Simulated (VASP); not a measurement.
# Lattice of TiFe, functional by functional

How much does the relaxed cell of TiFe depend on the functional? The starting structure is a measured crystal structure from the Crystallography Open Database. The first relaxation on each setting starts from this cell expanded by 3 % in volume.

Calculated with VASP 6.6.1; Kohn-Sham DFT with plane waves and PAW; PBEsol, LDA and PBE.

**1. The structure**

Symmetry: Pm-3m, No. 221, cubic system. Conventional cell: a = 2.976 Å, b = 2.976 Å, c = 2.976 Å, α = 90.00°, β = 90.00°, γ = 90.00°. Nearest to Fe lie 8 Ti at 2.58 Å. Ti has 8 Fe at 2.58 Å nearest. Farther neighbours are not listed.

Coordinates:

```xyz
2
Lattice="2.9760 0.0000 0.0000 0.0000 2.9760 0.0000 0.0000 0.0000 2.9760" Properties=species:S:1:pos:R:3 pbc="T T T"
Fe    0.0000    0.0000    0.0000
Ti    1.4880    1.4880    1.4880
```

**2. Relaxation with PBEsol**

PBEsol restores the gradient expansion of exchange and is tuned for the cells of solids. This run starts from the cell of an earlier relaxation, which isn't shown; the restart sets up the plane waves anew.

File INCAR:

```
SYSTEM = TiFe
PREC = Accurate
ENCUT = 450
EDIFF = 1E-06
NELM = 100
ISMEAR = 1
SIGMA = 0.15
LREAL = .FALSE.
ALGO = Normal
GGA = PS
NBANDS = 20
ISPIN = 2
MAGMOM = 3 1
LASPH = .TRUE.
LMAXMIX = 4
LORBIT = 11
LWAVE = .FALSE.
LCHARG = .FALSE.
KPAR = 4
IBRION = 2
NSW = 50
ISIF = 3
EDIFFG = -0.006
```

File POSCAR:

```
TiFe
1.0
    2.9133323054      0.0000000000      0.0000000000
    0.0000000000      2.9133323054      0.0000000000
    0.0000000000      0.0000000000      2.9133323054
Fe Ti
1 1
Direct
    0.0000000000      0.0000000000      0.0000000000
    0.5000000000      0.5000000000      0.5000000000
```

File KPOINTS:

```
Automatic mesh
0
Gamma
16 16 16
0 0 0
```

PAW data sets: Fe and Ti_sv (PBE family, release 64).

Command:

```
$ mpirun -np 4 vasp_std
```

Log:

```text
[banner, memory and clock lines left out]
running    4 mpi-ranks, on    1 nodes
 distrk:  each k-point on    1 cores,    4 groups
 distr:  one band on    1 cores,    1 groups

 POSCAR found type information on POSCAR FeTi
 POSCAR found :  2 types and       2 ions
|                                                                             |
|               ----> ADVICE to this user running VASP <----                  |
|                                                                             |
|     You enforced a specific xc type in the INCAR file but a different       |
|     [... a line on the potential file left out ...]
|     I HOPE YOU KNOW WHAT YOU ARE DOING!                                     |
|                                                                             |

 LDA part: xc-table for (Slater+PW92), standard interpolation
 POSCAR, INCAR and KPOINTS ok, starting setup
 FFT: planning ... GRIDC
 FFT: planning ... GRID_SOFT
 FFT: planning ... GRID
 WAVECAR not read
 entering main loop
       N       E                     dE             d eps       ncg     rms          rms(c)
DAV:   1     0.157312439119E+03    0.15731E+03   -0.91167E+03 13792   0.119E+03
DAV:   2    -0.592947547351E+01   -0.16324E+03   -0.15563E+03 13272   0.302E+02
DAV:   3    -0.190229128447E+02   -0.13093E+02   -0.12753E+02 20080   0.820E+01
DAV:   4    -0.195339537034E+02   -0.51104E+00   -0.50813E+00 15724   0.131E+01
DAV:   5    -0.195476124964E+02   -0.13659E-01   -0.13655E-01 15704   0.217E+00    0.203E+01
DAV:   6    -0.209618898821E+02   -0.14143E+01   -0.18229E+01 14828   0.538E+01    0.171E+01
DAV:   7    -0.192064161523E+02    0.17555E+01   -0.22205E+01 16916   0.438E+01    0.132E+01
DAV:   8    -0.182362745915E+02    0.97014E+00   -0.44054E+00 16984   0.184E+01    0.330E+00
DAV:   9    -0.182140389706E+02    0.22236E-01   -0.12142E-01 17644   0.316E+00    0.207E+00
DAV:  10    -0.182199959475E+02   -0.59570E-02   -0.89239E-02 17528   0.253E+00    0.970E-01
DAV:  11    -0.182185437041E+02    0.14522E-02   -0.10344E-02 16420   0.103E+00    0.255E-01
DAV:  12    -0.182188740305E+02   -0.33033E-03   -0.11959E-03 16460   0.297E-01    0.122E-01
DAV:  13    -0.182187707085E+02    0.10332E-03   -0.20230E-04 18024   0.110E-01    0.557E-02
DAV:  14    -0.182187541377E+02    0.16571E-04   -0.18275E-05 17240   0.339E-02    0.206E-02
DAV:  15    -0.182187526835E+02    0.14542E-05   -0.46637E-06 13568   0.181E-02    0.133E-02
DAV:  16    -0.182187523625E+02    0.32103E-06   -0.14407E-06  8616   0.102E-02
   1 F= -.18218752E+02 E0= -.18219133E+02  d E =-.182188E+02  mag=    -0.0000
 curvature:   0.00 expect dE= 0.000E+00 dE for cont linesearch  0.000E+00
 trial: gam= 0.00000 g(F)=  0.000E+00 g(S)=  0.698E-04 ort = 0.000E+00 (trialstep = 0.100E+01)
 search vector abs. value=  0.698E-04
 bond charge predicted
       N       E                     dE             d eps       ncg     rms          rms(c)
DAV:   1    -0.182199695477E+02   -0.12169E-02   -0.21825E-02 16068   0.196E+00    0.329E-01
DAV:   2    -0.182202519624E+02   -0.28241E-03   -0.11529E-02 15104   0.123E+00    0.469E-01
DAV:   3    -0.182189767197E+02    0.12752E-02   -0.10375E-02 17728   0.945E-01    0.195E-01
DAV:   4    -0.182187073792E+02    0.26934E-03   -0.83993E-04 19964   0.247E-01    0.318E-02
DAV:   5    -0.182187240317E+02   -0.16653E-04   -0.34931E-05 18384   0.323E-02    0.271E-02
DAV:   6    -0.182187398537E+02   -0.15822E-04   -0.38140E-05 21220   0.246E-02    0.134E-02
DAV:   7    -0.182187417992E+02   -0.19455E-05   -0.35997E-06 13384   0.132E-02    0.342E-03
DAV:   8    -0.182187418950E+02   -0.95768E-07   -0.30129E-07  8096   0.334E-03
   2 F= -.18218742E+02 E0= -.18219126E+02  d E =0.104675E-04  mag=     0.0000
 trial-energy change:    0.000010  1 .order    0.000005   -0.000070    0.000079
 step:   0.4125(harm=  0.4679)  dis= 0.00000  next Energy=   -18.218766 (dE=-0.140E-04)
 bond charge predicted
       N       E                     dE             d eps       ncg     rms          rms(c)
DAV:   1    -0.182191950250E+02   -0.45323E-03   -0.75356E-03 16092   0.115E+00    0.193E-01
DAV:   2    -0.182192808046E+02   -0.85780E-04   -0.39545E-03 15144   0.719E-01    0.272E-01
DAV:   3    -0.182188537615E+02    0.42704E-03   -0.35804E-03 17800   0.554E-01    0.116E-01
DAV:   4    -0.182187581398E+02    0.95622E-04   -0.29841E-04 19788   0.147E-01    0.181E-02
DAV:   5    -0.182187633657E+02   -0.52258E-05   -0.11944E-05 18260   0.202E-02    0.160E-02
DAV:   6    -0.182187679497E+02   -0.45840E-05   -0.13574E-05 20072   0.150E-02    0.752E-03
DAV:   7    -0.182187683260E+02   -0.37630E-06   -0.12161E-06 11484   0.776E-03
   3 F= -.18218768E+02 E0= -.18219150E+02  d E =-.159635E-04  mag=     0.0000
 curvature:  -0.23 expect dE=-0.740E-06 dE for cont linesearch -0.740E-06
 trial: gam= 0.00000 g(F)=  0.259E-64 g(S)=  0.320E-05 ort =-0.149E-04 (trialstep = 0.882E+00)
 search vector abs. value=  0.320E-05
 reached required accuracy - stopping structural energy minimisation
```

It took 81 s on 4 MPI ranks of AMD EPYC 7R43, shared host; peak memory 0.7 GiB; 5.3 min of CPU time.

The logs omit lines about the potential files and the build; timing stands in the text.

From OUTCAR (step 2):

```text
ion  position               nearest neighbor table
   1  0.000  0.000  0.000-   2 2.52   2 2.52   2 2.52   2 2.52   2 2.52   2 2.52   2 2.52   2 2.52

  LATTYP: Found a simple cubic cell.
 ALAT       =     2.9133323054

 Subroutine GETGRP returns: Found 48 space group operations
 (whereof 48 operations were pure point group operations)

The static configuration has the point symmetry O_h .

 Found    165 irreducible k-points:

   k-points           NKPTS =    165   k-points in BZ     NKDIM =    165   number of bands    NBANDS=     20

   dimension x,y,z NGX =    20 NGY =   20 NGZ =   20
   dimension x,y,z NGXF=    40 NGYF=   40 NGZF=   40

   ENCUT  =  450.0 eV  33.07 Ry    5.75 a.u.   5.04  5.04  5.04*2*pi/ulx,y,z

   NELECT =      20.0000    total number of electrons

 k-points in reciprocal lattice and weights: Automatic mesh
   0.00000000  0.00000000  0.00000000       0.000
   0.06250000  0.00000000  0.00000000       0.001
   0.12500000  0.00000000  0.00000000       0.001
   0.18750000  0.00000000  0.00000000       0.001
   0.25000000  0.00000000  0.00000000       0.001
   0.31250000  0.00000000  0.00000000       0.001
   0.37500000  0.00000000  0.00000000       0.001
   0.43750000  0.00000000  0.00000000       0.001
   0.50000000  0.00000000  0.00000000       0.001
[...]
0.50000000  0.50000000  0.43750000       0.001
   0.50000000  0.50000000  0.50000000       0.000

 average (electrostatic) potential at core
       1 -40.2426       2 -71.7084

 E-fermi :   8.8070

 spin component 1
 k-point     1 :       0.0000    0.0000    0.0000
  band No.  band energies     occupation
    ...
      6       4.8212      1.00000
      7       4.8212      1.00000
      8       7.7527      1.00000
      9       7.7527      1.00000
     10       7.7527      1.00000
     11      10.1254     -0.00000
     12      10.1254     -0.00000
     13      12.1775      0.00000
     14      12.1775      0.00000
     15      12.1775      0.00000
    ...

 k-point     2 :       0.0625    0.0000    0.0000
  band No.  band energies     occupation
    ...
      6       4.8616      1.00000
      7       4.8672      1.00000
      8       7.7465      1.00000
      9       7.7465      1.00000
     10       7.7715      1.00000
     11      10.0733     -0.00000
     12      10.1455     -0.00000
     13      12.0492      0.00000
     14      12.0492      0.00000
     15      12.1533      0.00000
    ...

 k-point     3 :       0.1250    0.0000    0.0000
  band No.  band energies     occupation
    ...
      6       4.9816      1.00000
      7       4.9968      1.00000
      8       7.7296      1.00000
      9       7.7296      1.00000
     10       7.8260      1.00000
     11       9.9197     -0.00000
     12      10.2002     -0.00000
     13      11.7123     -0.00000
     14      11.7123     -0.00000
     15      12.0833      0.00000
    ...

 k-point     4 :       0.1875    0.0000    0.0000
  band No.  band energies     occupation
    ...
      6       5.1769      1.00000
      7       5.1850      1.00000
      8       7.7088      1.00000
      9       7.7088      1.00000
     10       7.9112      1.00000
     11       9.6731     -0.00000
     12      10.2686     -0.00000
     13      11.2662     -0.00000
     14      11.2662     -0.00000
     15      11.9751      0.00000
    ...

 k-point     5 :       0.2500    0.0000    0.0000
  band No.  band energies     occupation
    ...
      6       5.3902      1.00000
      7       5.4394      1.00000
      8       7.6912      1.00000
      9       7.6912      1.00000
     10       8.0177      1.00000
     11       9.3485     -0.00000
     12      10.3086     -0.00000
     13      10.7992     -0.00000
     14      10.7992     -0.00000
     15      11.8413      0.00000
    ...

 k-point     6 :       0.3125    0.0000    0.0000
  band No.  band energies     occupation
    ...
      6       5.5530      1.00000
      7       5.7552      1.00000
      8       7.6831      1.00000
      9       7.6831      1.00000
     10       8.1321      1.00000
     11       8.9690     -0.03154
     12      10.2577     -0.00000
     13      10.3732     -0.00000
     14      10.3732     -0.00000
     15      11.6996     -0.00000
    ...

  Total        0.0066475      0.0066475      0.0066475      0.0000000     -0.0000000      0.0000000
  in kB        0.4311262      0.4311262      0.4311262      0.0000000     -0.0000000      0.0000000
  external PRESSURE =       0.4311262 kB  Pullay stress =       0.0000000 kB

  energy-cutoff  :      450.00
  volume of cell :       24.70
      direct lattice vectors                 reciprocal lattice vectors
     2.912432187  0.000000000 -0.000000000     0.343355634 -0.000000000  0.000000000
     0.000000000  2.912432187  0.000000000    -0.000000000  0.343355634 -0.000000000
     0.000000000  0.000000000  2.912432187     0.000000000 -0.000000000  0.343355634

 POSITION                                       TOTAL-FORCE (eV/Angst)
 -----------------------------------------------------------------------------------
      0.00000      0.00000      0.00000        -0.000000     -0.000000      0.000000
      1.45622      1.45622      1.45622         0.000000      0.000000      0.000000
 -----------------------------------------------------------------------------------
    total drift:                                0.000000      0.000000      0.000000

  FREE ENERGIE OF THE ION-ELECTRON SYSTEM (eV)
  ---------------------------------------------------
  free  energy   TOTEN  =       -18.2187683260 eV

  energy  without entropy=      -18.2199135228  energy(sigma->0) =      -18.21915006

 reached required accuracy - stopping structural energy minimisation

 total charge
# of ion       s       p       d       tot
------------------------------------------
    1        0.531   0.518   6.414   7.464
    2        2.276   6.220   1.940  10.436
--------------------------------------------------
tot          2.807   6.738   8.354  17.900

 magnetization (x)
# of ion       s       p       d       tot
------------------------------------------
    1        0.000   0.000   0.000   0.000
    2        0.000  -0.000  -0.000  -0.000
--------------------------------------------------
tot          0.000   0.000   0.000   0.000

[... 1 further part left out ...]
```

The moments of the start collapse, so the state is non-magnetic; other starts or orders were not tried. The PAW data sets were made with PBE, which is usual practice but a small mismatch for other functionals. The run keeps the 48 symmetry operations of its start, so it cannot find a distortion of lower symmetry.

With PBEsol the relaxed cell holds 12.352 Å³ an atom, -6.27 % against the measured cell, with a = 2.912 Å. Pressures at 0.985 and 1.015 times this volume, from two more relaxations that aren't shown, give a bulk modulus of 211.6 GPa.

[end of part 1 of 2]

[Lines on the potential files, build, host, timing and source positions are cut from VASP's logs without a mark.]

[Logs are printed without paths, hosts, clocks, repeated set-up lines and the standing remarks that a program may print on its own settings, such as how far it seeks lower states.]

[Hosts, paths, dates, database ids (printed as entryN), source tags and the programs' standing remarks are cut or masked in the printed files.]
